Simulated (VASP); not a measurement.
# SrCd (Pm-3m) in VASP: notebook

The runs below take SrCd through single point, with PBEsol.

All numbers are computed with VASP 6.6.1; they aren't measurements. Logs are shortened: lines on timing, memory, paths and dates and some standing lists are left out, and cuts for length are marked.

## Step 1: The structure

Symmetry: Pm-3m, No. 221, cubic system. The conventional cell has a = 4.003 Å, b = 4.003 Å, c = 4.003 Å, α = 90.00°, β = 90.00°, γ = 90.00°. Around Sr (site symmetry m-3m) lie 8 Cd at 3.47 Å. Cd (site symmetry m-3m) is surrounded by 8 Sr at 3.47 Å.

## Step 2: Single point, PBEsol

INCAR reads:

```
SYSTEM = SrCd
PREC = Accurate
ENCUT = 520
EDIFF = 1E-6
ISMEAR = 1
SIGMA = 0.1
LREAL = .False.
LASPH = .True.
NELM = 60
ALGO = Normal
ISIF = 2
LWAVE = .False.
LCHARG = .False.
GGA = PS
NBANDS = 18
```

KPOINTS reads:

```
Automatic mesh
0
Gamma
  7 7 7
  0 0 0
```

POSCAR reads:

```
SrCd
1.0
    4.0030000000      0.0000000000      0.0000000000
    0.0000000000      4.0030000000      0.0000000000
    0.0000000000      0.0000000000      4.0030000000
Sr Cd
1 1
Direct
    0.5000000000      0.5000000000      0.5000000000
    0.0000000000      0.0000000000      0.0000000000
```

Potentials or basis: VASP PAW PBE potentials, release 64 (Sr_sv, Cd).

Command:

```console
$ cat potpaw_PBE.64/Sr_sv/POTCAR potpaw_PBE.64/Cd/POTCAR > POTCAR
$ mpirun -np 1 vasp_std > vasp.out
```

OUTCAR:

```text
SYSTEM = SrCd
   PREC = Accurate
   ENCUT = 520
   EDIFF = 1E-6
   ISMEAR = 1
   LREAL = .False.
   LASPH = .True.
   NELM = 60
   ISIF = 2
   GGA = PS

 ion  position               nearest neighbor table
   1  0.500  0.500  0.500-   2 3.47   2 3.47   2 3.47   2 3.47   2 3.47   2 3.47   2 3.47   2 3.47

   2  0.000  0.000  0.000-   1 3.47   1 3.47   1 3.47   1 3.47   1 3.47   1 3.47   1 3.47   1 3.47

  LATTYP: Found a simple cubic cell.
 ALAT       =     4.0030000000

  Lattice vectors:

 A1 = (   4.0030000000,   0.0000000000,   0.0000000000)
 A2 = (   0.0000000000,   4.0030000000,   0.0000000000)
 A3 = (   0.0000000000,   0.0000000000,   4.0030000000)

Analysis of symmetry for initial positions (statically):
=====================================================================
 Subroutine PRICEL returns:
 Original cell was already a primitive cell.

 Routine SETGRP: Setting up the symmetry group for a
 simple cubic supercell.

 Subroutine GETGRP returns: Found 48 space group operations
 (whereof 48 operations were pure point group operations)
 out of a pool of 48 trial point group operations.

The static configuration has the point symmetry O_h .

Analysis of symmetry for dynamics (positions and initial velocities):
=====================================================================
 Subroutine PRICEL returns:
 Original cell was already a primitive cell.

 Routine SETGRP: Setting up the symmetry group for a
 simple cubic supercell.

 Subroutine GETGRP returns: Found 48 space group operations
 (whereof 48 operations were pure point group operations)
 out of a pool of 48 trial point group operations.

The dynamic configuration has the point symmetry O_h .

 Subroutine INISYM returns: Found 48 space group operations
 (whereof 48 operations are pure point group operations),
 and found     1 'primitive' translations

----------------------------------------------------------------------------------------

                                     Primitive cell

  volume of cell :      64.1441

  direct lattice vectors                    reciprocal lattice vectors
     4.003000000  0.000000000  0.000000000     0.249812641  0.000000000  0.000000000
     0.000000000  4.003000000  0.000000000     0.000000000  0.249812641  0.000000000
     0.000000000  0.000000000  4.003000000     0.000000000  0.000000000  0.249812641

  length of vectors
     4.003000000  4.003000000  4.003000000     0.249812641  0.249812641  0.249812641

[... 75 lines left out ...]
   EDIFF  = 0.1E-05   stopping-criterion for ELM
   LREAL  =      F    real-space projection
   EDIFFG = 0.1E-04   stopping-criterion for IOM
   NSW    =      0    number of steps for IOM
   IBRION =     -1    ionic relax: 0-MD 1-quasi-New 2-CG
   NFREE  =      0    steps in history (QN), initial steepest desc. (CG)
   ISIF   =      2    stress and relaxation
   ISYM   =      2    0-nonsym 1-usesym 2-fastsym
   POTIM  = 0.5000    time-step for ionic-motion
   TEBEG  =    0.0;   TEEND  =   0.0 temperature during run
   PSTRESS=    0.0 pullay stress
   NELECT =      22.0000    total number of electrons
   NUPDOWN=      -1.0000    fix difference up-down
   EMIN   =  10.00;   EMAX   =-10.00  energy-range for DOS
   EFERMI =   0.00;   METHOD = LEGACY
   ISMEAR =     1;   SIGMA  =   0.10  broadening in eV -4-tet -1-fermi 0-gaus
   EFERMI_NEDOS =   21; number of points for ismear=-14 and -15
   IALGO  =     38    algorithm
   IMIX   =      4    mixing-type and parameters
     AMIX     =   0.40;   BMIX     =  1.00
     AMIX_MAG =   1.60;   BMIX_MAG =  1.00
  volume/ion in A,a.u.               =      32.07       216.43
  Fermi-wavevector in a.u.,A,eV,Ry     =   1.145944  2.165521 17.867009  1.313188
  Thomas-Fermi vector in A             =   2.282631
   LORBIT       =      0    0 simple, 1 ext, 2 COOP (PROOUT), +10 PAW based schemes
   GGA     = PS    functional components
   LHFCALC =     F    Hartree Fock is set to
   AEXX    =    0.0000 exact exchange contribution
   IVDW    =     0    specifies the selected vdW correction
   LEPSILON=     F    determine dielectric tensor
   LRPA    =     F    only Hartree local field effects (RPA)
 non-spin polarized calculation
 Methfessel and Paxton  Order N= 1 SIGMA  =   0.10
  energy-cutoff  :      520.00
  volume of cell :       64.14
 maximum number of plane-waves:      1751
 NGX is ok and might be reduce to    30
   NGX = 15   NGY = 15   NGZ = 15

 number of electron      21.9999998 magnetization

 Free energy of the ion-electron system (eV)
  ---------------------------------------------------
  ext. energy  EPLUGINS =         0.00000000
  ---------------------------------------------------
  free energy    TOTEN  =        -3.66308139 eV

  energy without entropy =       -3.66326869  energy(sigma->0) =       -3.66314382

 E-fermi :   2.1089     XC(G=0):  -9.2872

 val. band max:        2.0426933913   @ k =   0.4286   0.4286   0.1429
 cond. band min:       2.1527888223   @ k =   0.2857   0.2857   0.1429
 fundamental gap:      0.1100954310
 Fermi energy:         2.1088714835

 k-point     1 :       0.0000    0.0000    0.0000
  band No.  band energies     occupation
      1     -33.5284      2.00000
      2     -15.4867      2.00000
      3     -15.4867      2.00000
      4     -15.4867      2.00000
      5      -6.4572      2.00000
      6      -6.4572      2.00000
[... 397 lines left out ...]
      5      -6.3958      2.00000
      6      -6.3837      2.00000
[... 10 lines left out ...]
     17       9.0964      0.00000
     18       9.0964      0.00000

------------------------ aborting loop because EDIFF is reached ----------------------------------------

  FORCE on cell =-STRESS in cart. coord.  units (eV):
  Direction    XX          YY          ZZ          XY          YZ          ZX
  --------------------------------------------------------------------------------------
  -------------------------------------------------------------------------------------
  Total       -0.0828776     -0.0828776     -0.0828776      0.0000000      0.0000000     -0.0000000
  in kB       -2.0700976     -2.0700976     -2.0700976      0.0000000      0.0000000     -0.0000000
  external PRESSURE =      -2.0700976 kB  Pullay stress =       0.0000000 kB

 VOLUME and BASIS-vectors are now :
 -----------------------------------------------------------------------------
  energy-cutoff  :      520.00
  volume of cell :       64.14
      direct lattice vectors                 reciprocal lattice vectors
     4.003000000  0.000000000  0.000000000     0.249812641  0.000000000  0.000000000
     0.000000000  4.003000000  0.000000000     0.000000000  0.249812641  0.000000000
     0.000000000  0.000000000  4.003000000     0.000000000  0.000000000  0.249812641

 POSITION                                       TOTAL-FORCE (eV/Angst)
 -----------------------------------------------------------------------------------
      2.00150      2.00150      2.00150         0.000000      0.000000      0.000000
      0.00000      0.00000      0.00000         0.000000      0.000000      0.000000
 -----------------------------------------------------------------------------------
    total drift:                                0.000000      0.000000     -0.000000

  FREE ENERGIE OF THE ION-ELECTRON SYSTEM (eV)
  ---------------------------------------------------
  free  energy   TOTEN  =        -3.6630813893 eV

  energy  without entropy=       -3.6632686897  energy(sigma->0) =       -3.66314382
```

OSZICAR:

```text
N       E                     dE             d eps       ncg     rms          rms(c)
DAV:   1     0.133360048422E+03    0.13336E+03   -0.11461E+04   744   0.113E+03
DAV:   2     0.273198591373E+01   -0.13063E+03   -0.12667E+03   806   0.283E+02
DAV:   3    -0.373747965977E+01   -0.64695E+01   -0.64034E+01  1192   0.541E+01
DAV:   4    -0.383074153469E+01   -0.93262E-01   -0.93121E-01   906   0.461E+00
DAV:   5    -0.383205148255E+01   -0.13099E-02   -0.13097E-02   962   0.413E-01    0.177E+01
DAV:   6    -0.367128926814E+01    0.16076E+00   -0.55499E-01   792   0.594E+00    0.935E+00
DAV:   7    -0.366404458046E+01    0.72447E-02   -0.46666E-02   818   0.157E+00    0.160E+00
DAV:   8    -0.366308032013E+01    0.96426E-03   -0.59710E-03  1012   0.751E-01    0.204E-01
DAV:   9    -0.366306062613E+01    0.19694E-04   -0.45795E-04   984   0.133E-01    0.320E-02
DAV:  10    -0.366307563289E+01   -0.15007E-04   -0.36375E-05  1062   0.312E-02    0.169E-02
DAV:  11    -0.366308163987E+01   -0.60070E-05   -0.35554E-06   834   0.139E-02    0.577E-03
DAV:  12    -0.366308138931E+01    0.25056E-06   -0.30784E-07   450   0.396E-03
   1 F= -.36630814E+01 E0= -.36631438E+01  d E =0.187300E-03
```

stdout:

```text
POSCAR found type information on POSCAR SrCd
 POSCAR found :  2 types and       2 ions
 scaLAPACK will be used
 -----------------------------------------------------------------------------
|                                                                             |
|                                                                             |
|     You enforced a specific xc type in the INCAR file but a different       |
|     I HOPE YOU KNOW WHAT YOU ARE DOING!                                     |
|                                                                             |
 -----------------------------------------------------------------------------

 LDA part: xc-table for (Slater+PW92), standard interpolation
 POSCAR, INCAR and KPOINTS ok, starting setup
 FFT: planning ... GRIDC
 FFT: planning ... GRID_SOFT
 FFT: planning ... GRID
 WAVECAR not read
 entering main loop
```

Run time: 32 s. Hardware: 1 thread of AMD EPYC 7R13, shared host; peak memory 0.15 GiB.

Results:

```
Free energy            : -3.6631 eV
Pressure               : -0.2 GPa
Band gap on the k mesh : none (metal or under the smearing width)
```

Levels at points of the mesh, in eV from the Fermi level:
```
           k point  band 9  band 10  band 11  band 12  band 13  band 14
(0.00, 0.00, 0.00)   -8.41    -5.79     1.38     1.38     4.06     4.06
```

Caveat: the PAW data sets were made with another functional, which shifts forces and pressure a little.

## Step 3: Single point, PBEsol

This run uses another cell than the first one, of 32.87 Å³/atom, 1.025 times its volume.

INCAR reads:

```
PREC = Accurate
ENCUT = 520
EDIFF = 1E-6
ISMEAR = 1
SIGMA = 0.1
LREAL = F
LASPH = T
NELM = 60
ALGO = Normal
ISIF = 2
LWAVE = F
LCHARG = F
GGA = PS
NBANDS = 18
```

KPOINTS reads:

```
regular mesh
0
Gamma
  7 7 7
```

POSCAR reads:

```
SrCd
1.0
    4.0360841449      0.0000000000      0.0000000000
    0.0000000000      4.0360841449      0.0000000000
    0.0000000000      0.0000000000      4.0360841449
Sr Cd
1 1
Direct
    0.5000000000      0.5000000000      0.5000000000
    0.0000000000      0.0000000000      0.0000000000
```

Potentials or basis: VASP PAW PBE potentials, release 64 (Sr_sv, Cd).

Command:

```console
$ cat potpaw_PBE.64/Sr_sv/POTCAR potpaw_PBE.64/Cd/POTCAR > POTCAR
$ mpirun -np 1 vasp_std > vasp.out
```

Run time: 31 s. Hardware: 1 thread of AMD EPYC 7R13, shared host; peak memory 0.15 GiB.

Results (log left out):

| Quantity | Value |
| --- | --- |
| Free energy | -3.6577 eV |
| Pressure | -0.9 GPa |
| Band gap on the k mesh | none (metal or under the smearing width) |

Levels at points of the mesh, in eV from the Fermi level:
| k point | band 8 | band 9 | band 10 | band 11 | band 12 | band 13 | band 14 | band 15 |
| --- | --- | --- | --- | --- | --- | --- | --- | --- |
| (0.00, 0.00, 0.00) | -8.39 | -8.39 | -5.70 | 1.38 | 1.38 | 3.98 | 3.98 | 3.98 |

Caveat: the PAW data sets were made with another functional, which shifts forces and pressure a little.

## Step 4: Single point, PBEsol

This run uses another cell than the first one, of 33.68 Å³/atom, 1.050 times its volume.

INCAR reads:

```
SYSTEM = SrCd
PREC = Accurate ; ENCUT = 520
EDIFF = 1E-7 ; ISMEAR = 1
SIGMA = 0.1 ; LREAL = .False.
LASPH = .True. ; NELM = 80
ALGO = Normal ; ISIF = 2
LWAVE = .False. ; LCHARG = .False.
GGA = PS ; NBANDS = 18
```

KPOINTS reads:

```
regular mesh
0
Gamma
  7 7 7
  0 0 0
```

POSCAR reads:

```
SrCd
1.0
    4.0686346163      0.0000000000      0.0000000000
    0.0000000000      4.0686346163      0.0000000000
    0.0000000000      0.0000000000      4.0686346163
Sr Cd
1 1
Direct
    0.5000000000      0.5000000000      0.5000000000
    0.0000000000      0.0000000000      0.0000000000
```

Potentials or basis: VASP PAW PBE potentials, release 64 (Sr_sv, Cd).

Command:

```console
$ cat potpaw_PBE.64/Sr_sv/POTCAR potpaw_PBE.64/Cd/POTCAR > POTCAR
$ mpirun -np 1 vasp_std > vasp.out
```

OUTCAR:

```text
SYSTEM = SrCd
   PREC = Accurate
   ENCUT = 520
   EDIFF = 1E-7
   ISMEAR = 1
   LREAL = .False.
   LASPH = .True.
   NELM = 80
   ISIF = 2
   GGA = PS

 ion  position               nearest neighbor table
   1  0.500  0.500  0.500-   2 3.52   2 3.52   2 3.52   2 3.52   2 3.52   2 3.52   2 3.52   2 3.52

   2  0.000  0.000  0.000-   1 3.52   1 3.52   1 3.52   1 3.52   1 3.52   1 3.52   1 3.52   1 3.52

  LATTYP: Found a simple cubic cell.
 ALAT       =     4.0686346163

  Lattice vectors:

 A1 = (   4.0686346163,   0.0000000000,   0.0000000000)
 A2 = (   0.0000000000,   4.0686346163,   0.0000000000)
 A3 = (   0.0000000000,   0.0000000000,   4.0686346163)

Analysis of symmetry for initial positions (statically):
=====================================================================
 Subroutine PRICEL returns:
 Original cell was already a primitive cell.

 Routine SETGRP: Setting up the symmetry group for a
 simple cubic supercell.

 Subroutine GETGRP returns: Found 48 space group operations
 (whereof 48 operations were pure point group operations)
 out of a pool of 48 trial point group operations.

The static configuration has the point symmetry O_h .

Analysis of symmetry for dynamics (positions and initial velocities):
=====================================================================
 Subroutine PRICEL returns:
 Original cell was already a primitive cell.

 Routine SETGRP: Setting up the symmetry group for a
 simple cubic supercell.

 Subroutine GETGRP returns: Found 48 space group operations
 (whereof 48 operations were pure point group operations)
 out of a pool of 48 trial point group operations.

The dynamic configuration has the point symmetry O_h .

 Subroutine INISYM returns: Found 48 space group operations
 (whereof 48 operations are pure point group operations),
 and found     1 'primitive' translations

----------------------------------------------------------------------------------------

[... 106 lines left out ...]
     AMIX     =   0.40;   BMIX     =  1.00
     AMIX_MAG =   1.60;   BMIX_MAG =  1.00
  volume/ion in A,a.u.               =      33.68       227.25
  Fermi-wavevector in a.u.,A,eV,Ry     =   1.127458  2.130587 17.295202  1.271162
  Thomas-Fermi vector in A             =   2.264144
   LORBIT       =      0    0 simple, 1 ext, 2 COOP (PROOUT), +10 PAW based schemes
   GGA     = PS    functional components
   LHFCALC =     F    Hartree Fock is set to
   AEXX    =    0.0000 exact exchange contribution
   IVDW    =     0    specifies the selected vdW correction
   LEPSILON=     F    determine dielectric tensor
   LRPA    =     F    only Hartree local field effects (RPA)
 non-spin polarized calculation
 Methfessel and Paxton  Order N= 1 SIGMA  =   0.10
  energy-cutoff  :      520.00
  volume of cell :       67.35
 maximum number of plane-waves:      1839
 NGX is ok and might be reduce to    30
   NGX = 15   NGY = 15   NGZ = 15

 number of electron      21.9999992 magnetization

 Free energy of the ion-electron system (eV)
  ---------------------------------------------------
  ext. energy  EPLUGINS =         0.00000000
  ---------------------------------------------------
  free energy    TOTEN  =        -3.64633646 eV

  energy without entropy =       -3.64560667  energy(sigma->0) =       -3.64609320

 E-fermi :   1.8822     XC(G=0):  -9.0835

 val. band max:        1.8239378315   @ k =   0.4286   0.4286   0.1429
 cond. band min:       1.9279497934   @ k =   0.2857   0.2857   0.1429
 fundamental gap:      0.1040119619
 Fermi energy:         1.8822232786

 k-point     1 :       0.0000    0.0000    0.0000
  band No.  band energies     occupation
      1     -33.8587      2.00000
      2     -15.8161      2.00000
      3     -15.8161      2.00000
      4     -15.8161      2.00000
      5      -6.6128      2.00000
      6      -6.6128      2.00000
[... 397 lines left out ...]
      5      -6.5659      2.00000
      6      -6.5561      2.00000
[... 10 lines left out ...]
     17       8.5926      0.00000
     18       8.5926      0.00000

------------------------ aborting loop because EDIFF is reached ----------------------------------------

  FORCE on cell =-STRESS in cart. coord.  units (eV):
  Direction    XX          YY          ZZ          XY          YZ          ZX
  --------------------------------------------------------------------------------------
  -------------------------------------------------------------------------------------
  Total       -0.5972753     -0.5972753     -0.5972753      0.0000000      0.0000000      0.0000000
  in kB      -14.2082000    -14.2082000    -14.2082000      0.0000000      0.0000000      0.0000000
  external PRESSURE =     -14.2082000 kB  Pullay stress =       0.0000000 kB

 VOLUME and BASIS-vectors are now :
 -----------------------------------------------------------------------------
  energy-cutoff  :      520.00
  volume of cell :       67.35
      direct lattice vectors                 reciprocal lattice vectors
     4.068634616  0.000000000  0.000000000     0.245782700  0.000000000  0.000000000
     0.000000000  4.068634616  0.000000000     0.000000000  0.245782700  0.000000000
     0.000000000  0.000000000  4.068634616     0.000000000  0.000000000  0.245782700

 POSITION                                       TOTAL-FORCE (eV/Angst)
 -----------------------------------------------------------------------------------
      2.03432      2.03432      2.03432         0.000000      0.000000      0.000000
      0.00000      0.00000      0.00000         0.000000      0.000000      0.000000
 -----------------------------------------------------------------------------------
    total drift:                                0.000000      0.000000     -0.000000

  FREE ENERGIE OF THE ION-ELECTRON SYSTEM (eV)
  ---------------------------------------------------
  free  energy   TOTEN  =        -3.6463364635 eV

  energy  without entropy=       -3.6456066713  energy(sigma->0) =       -3.64609320
```

OSZICAR:

```text
N       E                     dE             d eps       ncg     rms          rms(c)
DAV:   1     0.134499565966E+03    0.13450E+03   -0.11247E+04   728   0.112E+03
DAV:   2     0.300733195051E+01   -0.13149E+03   -0.12792E+03   774   0.284E+02
DAV:   3    -0.365650937589E+01   -0.66638E+01   -0.66211E+01  1182   0.542E+01
DAV:   4    -0.379105202324E+01   -0.13454E+00   -0.13440E+00   870   0.521E+00
DAV:   5    -0.379273096472E+01   -0.16789E-02   -0.16785E-02  1006   0.505E-01    0.165E+01
DAV:   6    -0.365264425244E+01    0.14009E+00   -0.49575E-01   786   0.554E+00    0.871E+00
DAV:   7    -0.364715924146E+01    0.54850E-02   -0.43929E-02   840   0.154E+00    0.146E+00
DAV:   8    -0.364632636101E+01    0.83288E-03   -0.57245E-03  1006   0.732E-01    0.198E-01
DAV:   9    -0.364631485439E+01    0.11507E-04   -0.47786E-04   960   0.133E-01    0.320E-02
DAV:  10    -0.364633083633E+01   -0.15982E-04   -0.38200E-05  1116   0.315E-02    0.168E-02
DAV:  11    -0.364633685488E+01   -0.60186E-05   -0.36804E-06   818   0.142E-02    0.540E-03
DAV:  12    -0.364633657225E+01    0.28263E-06   -0.36781E-07   840   0.405E-03    0.167E-03
DAV:  13    -0.364633645357E+01    0.11869E-06   -0.34061E-08   476   0.106E-03    0.186E-03
DAV:  14    -0.364633646348E+01   -0.99130E-08   -0.16794E-08   418   0.558E-04
   1 F= -.36463365E+01 E0= -.36460932E+01  d E =-.729792E-03
```

Run time: 36 s. Hardware: 1 thread of AMD EPYC 7R13, shared host; peak memory 0.15 GiB.

Results:

- Free energy: -3.6463 eV
- Pressure: -1.4 GPa
- Band gap on the k mesh: none (metal or under the smearing width)

Caveat: the PAW data sets were made with another functional, which shifts forces and pressure a little.

(Continued in part 2 of 2.)
